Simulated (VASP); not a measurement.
# YZn (Pm-3m) in VASP: a series of runs

One crystal, YZn, is run at these levels: PBE; tasks: single point.

All numbers are computed with VASP 6.6.1; they aren't measurements. Logs are shortened: lines on timing, memory, paths and dates and some standing lists are left out, and cuts for length are marked.

## (1) The structure

It takes space group Pm-3m (No. 221, cubic). Conventional cell: a = 3.468 Å, b = 3.468 Å, c = 3.468 Å, α = 90.00°, β = 90.00°, γ = 90.00°. Y (site symmetry m-3m) is surrounded by 8 Zn at 3.00 Å. Zn (site symmetry m-3m) has 8 Y at 3.00 Å as nearest neighbours.

## (2) Single point, PBE

The input, INCAR:

```
ALGO     = Normal         # electronic algorithm
EDIFF    = 1E-6           # SCF threshold, eV
ENCUT    = 520            # plane-wave cutoff, eV
GGA      = PE             # functional
ISIF     = 2              # what is computed and relaxed
ISMEAR   = 0              # smearing method
LASPH    = T              # aspherical terms in the spheres
LCHARG   = T              # write CHGCAR
LELF     = T              # ELF
LREAL    = F              # projectors in reciprocal space
LVHAR    = T            
LWAVE    = F              # write WAVECAR
NBANDS   = 18             # bands
NELM     = 100            # most SCF steps
PREC     = Accurate       # precision mode
SIGMA    = 0.1            # smearing width, eV
```

The input, KPOINTS:

```
k-points
0
Gamma
  12 12 12
```

The input, POSCAR:

```
YZn
1.0
    3.4679158378      0.0000000000      0.0000000000
    0.0000000000      3.4679158378      0.0000000000
    0.0000000000      0.0000000000      3.4679158378
Y Zn
1 1
Direct
    0.0000000000      0.0000000000      0.0000000000
    0.5000000000      0.5000000000      0.5000000000
```

Potentials or basis: VASP PAW PBE potentials, release 64 (Y_sv, Zn).

Started as:

```bash
$ cat potpaw_PBE.64/Y_sv/POTCAR potpaw_PBE.64/Zn/POTCAR > POTCAR
$ mpirun -np 1 vasp_std > vasp.out
```

OUTCAR:

```text
EDIFF = 1E-6
   ENCUT = 520
   GGA = PE
   ISIF = 2
   ISMEAR = 0
   LASPH = T
   LREAL = F
   NELM = 100
   PREC = Accurate

 ion  position               nearest neighbor table
   1  0.000  0.000  0.000-   2 3.00   2 3.00   2 3.00   2 3.00   2 3.00   2 3.00   2 3.00   2 3.00

   2  0.500  0.500  0.500-   1 3.00   1 3.00   1 3.00   1 3.00   1 3.00   1 3.00   1 3.00   1 3.00

  LATTYP: Found a simple cubic cell.
 ALAT       =     3.4679158378

  Lattice vectors:

 A1 = (   3.4679158378,   0.0000000000,   0.0000000000)
 A2 = (   0.0000000000,   3.4679158378,   0.0000000000)
 A3 = (   0.0000000000,   0.0000000000,   3.4679158378)

Analysis of symmetry for initial positions (statically):
=====================================================================
 Subroutine PRICEL returns:
 Original cell was already a primitive cell.

 Routine SETGRP: Setting up the symmetry group for a
 simple cubic supercell.

 Subroutine GETGRP returns: Found 48 space group operations
 (whereof 48 operations were pure point group operations)
 out of a pool of 48 trial point group operations.

The static configuration has the point symmetry O_h .

Analysis of symmetry for dynamics (positions and initial velocities):
=====================================================================
 Subroutine PRICEL returns:
 Original cell was already a primitive cell.

 Routine SETGRP: Setting up the symmetry group for a
 simple cubic supercell.

 Subroutine GETGRP returns: Found 48 space group operations
 (whereof 48 operations were pure point group operations)
 out of a pool of 48 trial point group operations.

The dynamic configuration has the point symmetry O_h .

 Subroutine INISYM returns: Found 48 space group operations
 (whereof 48 operations are pure point group operations),
 and found     1 'primitive' translations

----------------------------------------------------------------------------------------

                                     Primitive cell

  volume of cell :      41.7067

  direct lattice vectors                    reciprocal lattice vectors
     3.467915838  0.000000000  0.000000000     0.288357632  0.000000000  0.000000000
     0.000000000  3.467915838  0.000000000     0.000000000  0.288357632  0.000000000
     0.000000000  0.000000000  3.467915838     0.000000000  0.000000000  0.288357632

  length of vectors
     3.467915838  3.467915838  3.467915838     0.288357632  0.288357632  0.288357632

  position of ions in fractional coordinates (direct lattice)
     0.000000000  0.000000000  0.000000000
     0.500000000  0.500000000  0.500000000

  ion indices of the primitive-cell ions
   primitive index   ion index
                 1           1
                 2           2

----------------------------------------------------------------------------------------

 KPOINTS: k-points

Automatic generation of k-mesh.
 Grid dimensions read from file:
 generate k-points for:   12   12   12

 Generating k-lattice:

  Cartesian coordinates                     Fractional coordinates (reciprocal lattice)
     0.024029803  0.000000000  0.000000000     0.083333333  0.000000000  0.000000000
     0.000000000  0.024029803  0.000000000     0.000000000  0.083333333  0.000000000
     0.000000000  0.000000000  0.024029803     0.000000000  0.000000000  0.083333333

  Length of vectors
     0.024029803  0.024029803  0.024029803

  Shift w.r.t. Gamma in fractional coordinates (k-lattice)
     0.000000000  0.000000000  0.000000000

 Subroutine IBZKPT returns following result:
 ===========================================

 Found     84 irreducible k-points:

 Following reciprocal coordinates:
            Coordinates               Weight
  0.000000  0.000000  0.000000      1.000000
  0.083333  0.000000  0.000000      6.000000
  0.166667  0.000000  0.000000      6.000000
  0.250000  0.000000  0.000000      6.000000
  0.333333  0.000000  0.000000      6.000000
  0.416667  0.000000  0.000000      6.000000
[... 16 lines left out ...]
  0.333333  0.333333  0.000000     12.000000
  0.416667  0.333333  0.000000     24.000000
 [... further k-points ...]
   k-points           NKPTS =     84   k-points in BZ     NKDIM =     84   number of bands    NBANDS=     18
   number of dos      NEDOS =    301   number of ions     NIONS =      2
   total plane-waves  NPLWV =  21952
   dimension x,y,z NGX =    28 NGY =   28 NGZ =   28
   dimension x,y,z NGXF=    56 NGYF=   56 NGZF=   56
   ions per type =               1   1
   NGX,Y,Z   is equivalent  to a cutoff of  13.42, 13.42, 13.42 a.u.
   NGXF,Y,Z  is equivalent  to a cutoff of  26.85, 26.85, 26.85 a.u.
 SYSTEM =  unknown system
   PREC   = accura    normal or accurate (medium, high low for compatibility)
   ISTART =      0    job   : 0-new  1-cont  2-samecut
   ICHARG =      2    charge: 1-file 2-atom 10-const
   ISPIN  =      1    spin polarized calculation?
   LNONCOLLINEAR =      F non collinear calculations
   LSORBIT =      F    spin-orbit coupling
   LASPH  =      T    aspherical Exc in radial PAW
   ENCUT  =  520.0 eV  38.22 Ry    6.18 a.u.   6.45  6.45  6.45*2*pi/ulx,y,z
   NELM   =    100;   NELMIN=  2; NELMDL= -5     # of ELM steps
   EDIFF  = 0.1E-05   stopping-criterion for ELM
   LREAL  =      F    real-space projection
   EDIFFG = 0.1E-04   stopping-criterion for IOM
   NSW    =      0    number of steps for IOM
   IBRION =     -1    ionic relax: 0-MD 1-quasi-New 2-CG
   NFREE  =      0    steps in history (QN), initial steepest desc. (CG)
   ISIF   =      2    stress and relaxation
   ISYM   =      2    0-nonsym 1-usesym 2-fastsym
   POTIM  = 0.5000    time-step for ionic-motion
   TEBEG  =    0.0;   TEEND  =   0.0 temperature during run
   PSTRESS=    0.0 pullay stress
   NELECT =      23.0000    total number of electrons
   NUPDOWN=      -1.0000    fix difference up-down
   EMIN   =  10.00;   EMAX   =-10.00  energy-range for DOS
   EFERMI =   0.00;   METHOD = LEGACY
   ISMEAR =     0;   SIGMA  =   0.10  broadening in eV -4-tet -1-fermi 0-gaus
   EFERMI_NEDOS =   21; number of points for ismear=-14 and -15
   IALGO  =     38    algorithm
   IMIX   =      4    mixing-type and parameters
     AMIX     =   0.40;   BMIX     =  1.00
     AMIX_MAG =   1.60;   BMIX_MAG =  1.00
  volume/ion in A,a.u.               =      20.85       140.73
  Fermi-wavevector in a.u.,A,eV,Ry     =   1.342504  2.536965 24.522008  1.802317
  Thomas-Fermi vector in A             =   2.470653
   LORBIT       =      0    0 simple, 1 ext, 2 COOP (PROOUT), +10 PAW based schemes
   GGA     = PE    functional components
   LHFCALC =     F    Hartree Fock is set to
   AEXX    =    0.0000 exact exchange contribution
   IVDW    =     0    specifies the selected vdW correction
   LEPSILON=     F    determine dielectric tensor
   LRPA    =     F    only Hartree local field effects (RPA)
 non-spin polarized calculation
 Gauss-broadening in eV      SIGMA  =   0.10
  energy-cutoff  :      520.00
  volume of cell :       41.71
 maximum number of plane-waves:      1141
 NGX is ok and might be reduce to    28
   NGX = 13   NGY = 13   NGZ = 13

 number of electron      23.0000007 magnetization

 Free energy of the ion-electron system (eV)
  ---------------------------------------------------
  ext. energy  EPLUGINS =         0.00000000
  ---------------------------------------------------
  free energy    TOTEN  =        -8.20274260 eV

  energy without entropy =       -8.19043655  energy(sigma->0) =       -8.19658958

 E-fermi :   3.6699     XC(G=0): -10.7545

 val. band max:        3.6583369120   @ k =   0.2500   0.2500   0.0000
 cond. band min:       3.6798524135   @ k =   0.5000   0.3333   0.0833
 fundamental gap:      0.0215155015
 Fermi energy:         3.6698615647

 k-point     1 :       0.0000    0.0000    0.0000
  band No.  band energies     occupation
      1     -38.8138      2.00000
      2     -18.6493      2.00000
      3     -18.6493      2.00000
      4     -18.6493      2.00000
      5      -3.6652      2.00000
      6      -3.5739      2.00000
[... 10 lines left out ...]
     17       8.7443      0.00000
     18       8.7443      0.00000

 k-point     2 :       0.0833    0.0000    0.0000
  band No.  band energies     occupation
      1     -38.8114      2.00000
      2     -18.6817      2.00000
      3     -18.6466      2.00000
      4     -18.6466      2.00000
      5      -3.5682      2.00000
      6      -3.5649      2.00000
[... 10 lines left out ...]
     17       9.5530      0.00000
     18       9.5530      0.00000

 k-point     3 :       0.1667    0.0000    0.0000
  band No.  band energies     occupation
      1     -38.8050      2.00000
      2     -18.7692      2.00000
      3     -18.6393      2.00000
      4     -18.6393      2.00000
      5      -3.5527      2.00000
      6      -3.5172      2.00000
[... 10 lines left out ...]
     17      10.5751      0.00000
     18      10.5751      0.00000

 k-point     4 :       0.2500    0.0000    0.0000
  band No.  band energies     occupation
      1     -38.7962      2.00000
      2     -18.8861      2.00000
      3     -18.6293      2.00000
      4     -18.6293      2.00000
      5      -3.5313      2.00000
      6      -3.4608      2.00000
[... 375 lines left out ...]
      4     -18.5876      2.00000
      5      -3.4785      2.00000
      6      -3.4778      2.00000
[... 10 lines left out ...]
     17      11.7366      0.00000
     18      12.0256      0.00000

 k-point    23 :       0.3333    0.3333    0.0000
  band No.  band energies     occupation
      1     -38.7619      2.00000
      2     -18.9561      2.00000
      3     -18.9400      2.00000
      4     -18.5875      2.00000
      5      -3.5012      2.00000
      6      -3.4807      2.00000
[... 10 lines left out ...]
     17      10.3725      0.00000
     18      12.6220      0.00000

 k-point    24 :       0.4167    0.3333    0.0000
  band No.  band energies     occupation
      1     -38.7557      2.00000
      2     -19.0253      2.00000
      3     -18.9350      2.00000
      4     -18.5797      2.00000
      5      -3.5223      2.00000
      6      -3.4888      2.00000
[... 10 lines left out ...]
     17      10.7718      0.00000
     18      12.0610      0.00000

 [... further k-points ...]

------------------------ aborting loop because EDIFF is reached ----------------------------------------

  FORCE on cell =-STRESS in cart. coord.  units (eV):
  Direction    XX          YY          ZZ          XY          YZ          ZX
  --------------------------------------------------------------------------------------
  -------------------------------------------------------------------------------------
  Total        1.7770194      1.7770194      1.7770194      0.0000000     -0.0000000      0.0000000
  in kB       68.2648461     68.2648461     68.2648461      0.0000000     -0.0000000      0.0000000
  external PRESSURE =      68.2648461 kB  Pullay stress =       0.0000000 kB

 VOLUME and BASIS-vectors are now :
 -----------------------------------------------------------------------------
  energy-cutoff  :      520.00
  volume of cell :       41.71
      direct lattice vectors                 reciprocal lattice vectors
     3.467915838  0.000000000  0.000000000     0.288357632  0.000000000  0.000000000
     0.000000000  3.467915838  0.000000000     0.000000000  0.288357632  0.000000000
     0.000000000  0.000000000  3.467915838     0.000000000  0.000000000  0.288357632

 POSITION                                       TOTAL-FORCE (eV/Angst)
 -----------------------------------------------------------------------------------
      0.00000      0.00000      0.00000         0.000000      0.000000      0.000000
      1.73396      1.73396      1.73396         0.000000      0.000000      0.000000
 -----------------------------------------------------------------------------------
    total drift:                                0.000000      0.000000      0.000000

  FREE ENERGIE OF THE ION-ELECTRON SYSTEM (eV)
  ---------------------------------------------------
  free  energy   TOTEN  =        -8.2027425990 eV

  energy  without entropy=       -8.1904365529  energy(sigma->0) =       -8.19658958
```

Wall time 58 s (1 thread of Intel Xeon Platinum 8488C (Sapphire Rapids), shared host); peak memory 0.22 GiB.

What came out:

* Free energy: -8.2027 eV
* Pressure: 6.8 GPa
* Band gap on the k mesh: none (metal or under the smearing width)

Levels at points of the mesh, in eV from the Fermi level:
```tsv
k point	band 10	band 11	band 12	band 13	band 14	band 15
(0.00, 0.00, 0.00)	-7.00	-0.08	-0.08	4.66	4.66	4.66
(0.50, 0.00, 0.00)	-4.08	-3.53	0.38	1.49	1.49	4.79
(0.50, 0.50, 0.00)	-4.12	-0.07	-0.07	0.26	3.02	3.02
(0.50, 0.50, 0.50)	-2.11	-2.11	-2.11	-0.26	5.79	5.79
```

## (3) Single point, PBE

This run uses another cell than the first one, of 25.21 Å³/atom, 1.209 times its volume.

The input, INCAR:

```
PREC = Accurate ; ENCUT = 520
EDIFF = 1E-7 ; ISMEAR = 0
SIGMA = 0.1 ; LREAL = False
LASPH = True ; NELM = 100
ALGO = Normal ; ISIF = 2
LWAVE = False ; LCHARG = True
GGA = PE ; LELF = True
LVHAR = True ; NBANDS = 18
```

The input, KPOINTS:

```
regular mesh
0
Gamma
  12 12 12
```

The input, POSCAR:

```
YZn
1.0
    3.6941878879      0.0000000000      0.0000000000
    0.0000000000      3.6941878879      0.0000000000
    0.0000000000      0.0000000000      3.6941878879
Y Zn
1 1
Direct
    0.0000000000      0.0000000000      0.0000000000
    0.5000000000      0.5000000000      0.5000000000
```

Potentials or basis: VASP PAW PBE potentials, release 64 (Y_sv, Zn).

Started as:

```bash
$ cat potpaw_PBE.64/Y_sv/POTCAR potpaw_PBE.64/Zn/POTCAR > POTCAR
$ mpirun -np 1 vasp_std > vasp.out
```

Run time: 56 s. Hardware: 1 thread of Intel Xeon Platinum 8488C (Sapphire Rapids), shared host; peak memory 0.23 GiB.

It converged, with:

- Free energy: -8.2105 eV
- Pressure: -4.7 GPa
- Band gap on the k mesh: none (metal or under the smearing width)

Levels at points of the mesh, in eV from the Fermi level:
| k point | band 9 | band 10 | band 11 | band 12 | band 13 | band 14 | band 15 | band 16 |
| --- | --- | --- | --- | --- | --- | --- | --- | --- |
| (0.00, 0.00, 0.00) | -6.75 | -6.65 | 0.01 | 0.01 | 3.79 | 3.79 | 3.79 | 4.34 |
| (0.50, 0.00, 0.00) | -6.74 | -4.01 | -3.18 | 0.44 | 1.35 | 1.35 | 3.91 | 4.95 |
| (0.50, 0.50, 0.00) | -6.64 | -3.71 | -0.24 | -0.24 | 0.07 | 2.52 | 2.52 | 4.93 |
| (0.50, 0.50, 0.50) | -6.64 | -1.60 | -1.60 | -1.60 | -0.67 | 4.58 | 4.58 | 4.58 |

## (4) Single point, PBE

This run uses another cell than the first one, of 22.92 Å³/atom, 1.099 times its volume.

The input, INCAR:

```
SYSTEM = YZn
PREC = Accurate ; ENCUT = 520
EDIFF = 1E-7 ; ISMEAR = 0
SIGMA = 0.1 ; LREAL = .FALSE.
LASPH = .TRUE. ; NELM = 100
ALGO = Normal ; ISIF = 2
LWAVE = .FALSE. ; LCHARG = .FALSE.
GGA = PE ; NBANDS = 18
```

The input, KPOINTS:

```
regular mesh
0
G
  12 12 12
  0 0 0
```

The input, POSCAR:

```
YZn
1.0
    3.5786680717      0.0000000000      0.0000000000
    0.0000000000      3.5786680717      0.0000000000
    0.0000000000      0.0000000000      3.5786680717
Y Zn
1 1
Direct
    0.0000000000      0.0000000000      0.0000000000
    0.5000000000      0.5000000000      0.5000000000
```

Started as:

```bash
$ cat potpaw_PBE.64/Y_sv/POTCAR potpaw_PBE.64/Zn/POTCAR > POTCAR
$ mpirun -np 1 vasp_std > vasp.out
```

Run time: 38 s. Hardware: 1 thread of AMD EPYC 9R14 (Zen 4), shared host; peak memory 0.2 GiB.

The run converged. Its results:

```
Free energy            : -8.2839 eV
Pressure               : 0.0 GPa
Band gap on the k mesh : none (metal or under the smearing width)
```

Levels at points of the mesh, in eV from the Fermi level:
| k point | band 9 | band 10 | band 11 | band 12 | band 13 | band 14 | band 15 | band 16 |
| --- | --- | --- | --- | --- | --- | --- | --- | --- |
| (0.00, 0.00, 0.00) | -6.86 | -6.86 | -0.03 | -0.03 | 4.22 | 4.22 | 4.22 | 4.70 |
| (0.50, 0.00, 0.00) | -6.84 | -4.06 | -3.35 | 0.42 | 1.43 | 1.43 | 4.34 | 5.55 |
| (0.50, 0.50, 0.00) | -6.73 | -3.91 | -0.17 | -0.17 | 0.17 | 2.77 | 2.77 | 5.51 |
| (0.50, 0.50, 0.50) | -6.72 | -1.84 | -1.84 | -1.84 | -0.46 | 5.15 | 5.15 | 5.15 |

## (5) Summary

| cell | gap on the mesh (eV) | pressure (GPa) |
| --- | --- | --- |
| Pm-3m, 20.85 Å³/atom | none | 6.8 |
| Pm-3m, 25.21 Å³/atom | none | -4.7 |
| Pm-3m, 22.92 Å³/atom | none | 0.0 |

Alike in all rows: task single point; level PBE; potentials or basis VASP PAW PBE potentials, release 64 (Y_sv, Zn); no spin polarisation; k mesh 12 × 12 × 12; cutoff (eV) 520; smearing gaussian 0.1 eV.

Every run on the cell as given and a fine mesh finds a metal.

Absolute energies hang on the potentials; compare differences alone.
